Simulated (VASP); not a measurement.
Input of a VASP 6.6.1 run:

INCAR

```
SYSTEM = Zn15CuO16
PREC = Accurate ; ENCUT = 520
EDIFF = 1E-7 ; ISMEAR = -1
SIGMA = 0.01 ; LREAL = Auto
LASPH = .True. ; NELM = 80
ALGO = Fast ; ISIF = 2
LWAVE = .False. ; LCHARG = .False.
GGA = PE ; NELECT = 288.0
NBANDS = 166
```

File KPOINTS:

```
Automatic mesh
0
Gamma
  3 3 2
  0 0 0
```

The input POSCAR:

```
Zn15CuO16
1.0
    6.4986160000      0.0000000000      0.0000000000
   -3.2493080000      5.6279665454      0.0000000000
    0.0000000000      0.0000000000     10.4114180000
Cu Zn O
1 15 16
Direct
    0.1666666667      0.3333333333      0.2509506239
    0.1666666667      0.3333333333      0.7465324261
    0.1686703207      0.8343351604      0.2486935059
    0.1664255521      0.8332127760      0.7498328218
    0.6656648396      0.3313296793      0.2486935059
    0.6667872240      0.3335744479      0.7498328218
    0.6656648396      0.8343351604      0.2486935059
    0.6667872240      0.8332127760      0.7498328218
    0.3323847860      0.1676152140      0.0019724479
    0.3328388837      0.1671611163      0.4979225424
    0.3323847860      0.6647695720      0.0019724479
    0.3328388837      0.6656777674      0.4979225424
    0.8352304280      0.1676152140      0.0019724479
    0.8343222326      0.1671611163      0.4979225424
    0.8333333333      0.6666666667      0.0014301836
    0.8333333333      0.6666666667      0.4977778477
    0.3375684500      0.1624315500      0.1884403063
    0.3343437986      0.1656562014      0.6899193843
    0.3375684500      0.6751369000      0.1884403063
    0.3343437986      0.6686875972      0.6899193843
    0.8248631000      0.1624315500      0.1884403063
    0.8313124028      0.1656562014      0.6899193843
    0.8333333333      0.6666666667      0.1911782946
    0.8333333333      0.6666666667      0.6887511533
    0.1666666667      0.3333333333      0.4497416035
    0.1666666667      0.3333333333      0.9363496897
    0.1668120611      0.8334060305      0.4404908914
    0.1655813568      0.8327906784      0.9391841592
    0.6665939695      0.3331879389      0.4404908914
    0.6672093216      0.3344186432      0.9391841592
    0.6665939695      0.8334060305      0.4404908914
    0.6672093216      0.8327906784      0.9391841592
```

Potentials or basis: VASP PAW PBE potentials, release 64 (Cu, Zn, O).

Launch:

```sh
$ cat potpaw_PBE.64/Cu/POTCAR potpaw_PBE.64/Zn/POTCAR potpaw_PBE.64/O/POTCAR > POTCAR
$ mpirun -np 1 vasp_std > vasp.out
```

(1) What does it give for the band gap on the k mesh?

(2) What does it give for the largest force?

Answers

(1) none (metal or under the smearing width).

(2) 0.065 eV/Å.

Caveat: the k mesh is coarse (spacing up to 0.37 Å⁻¹), so the values aren't converged; the cell carries a net charge on a neutralising background, which shifts energy and pressure; the cell is charged against a uniform background, so pressure and absolute levels hang on convention; the run has no spin polarisation; semilocal functionals often make such compounds metallic where correlation or magnetic order opens a gap, which also shifts bond lengths.

Time and hardware: the PBE single point behind this (32 atoms in its input) needed 12 min (wall time) on one MPI rank of Intel Xeon Platinum 8488C (Sapphire Rapids). The host was shared with other jobs.
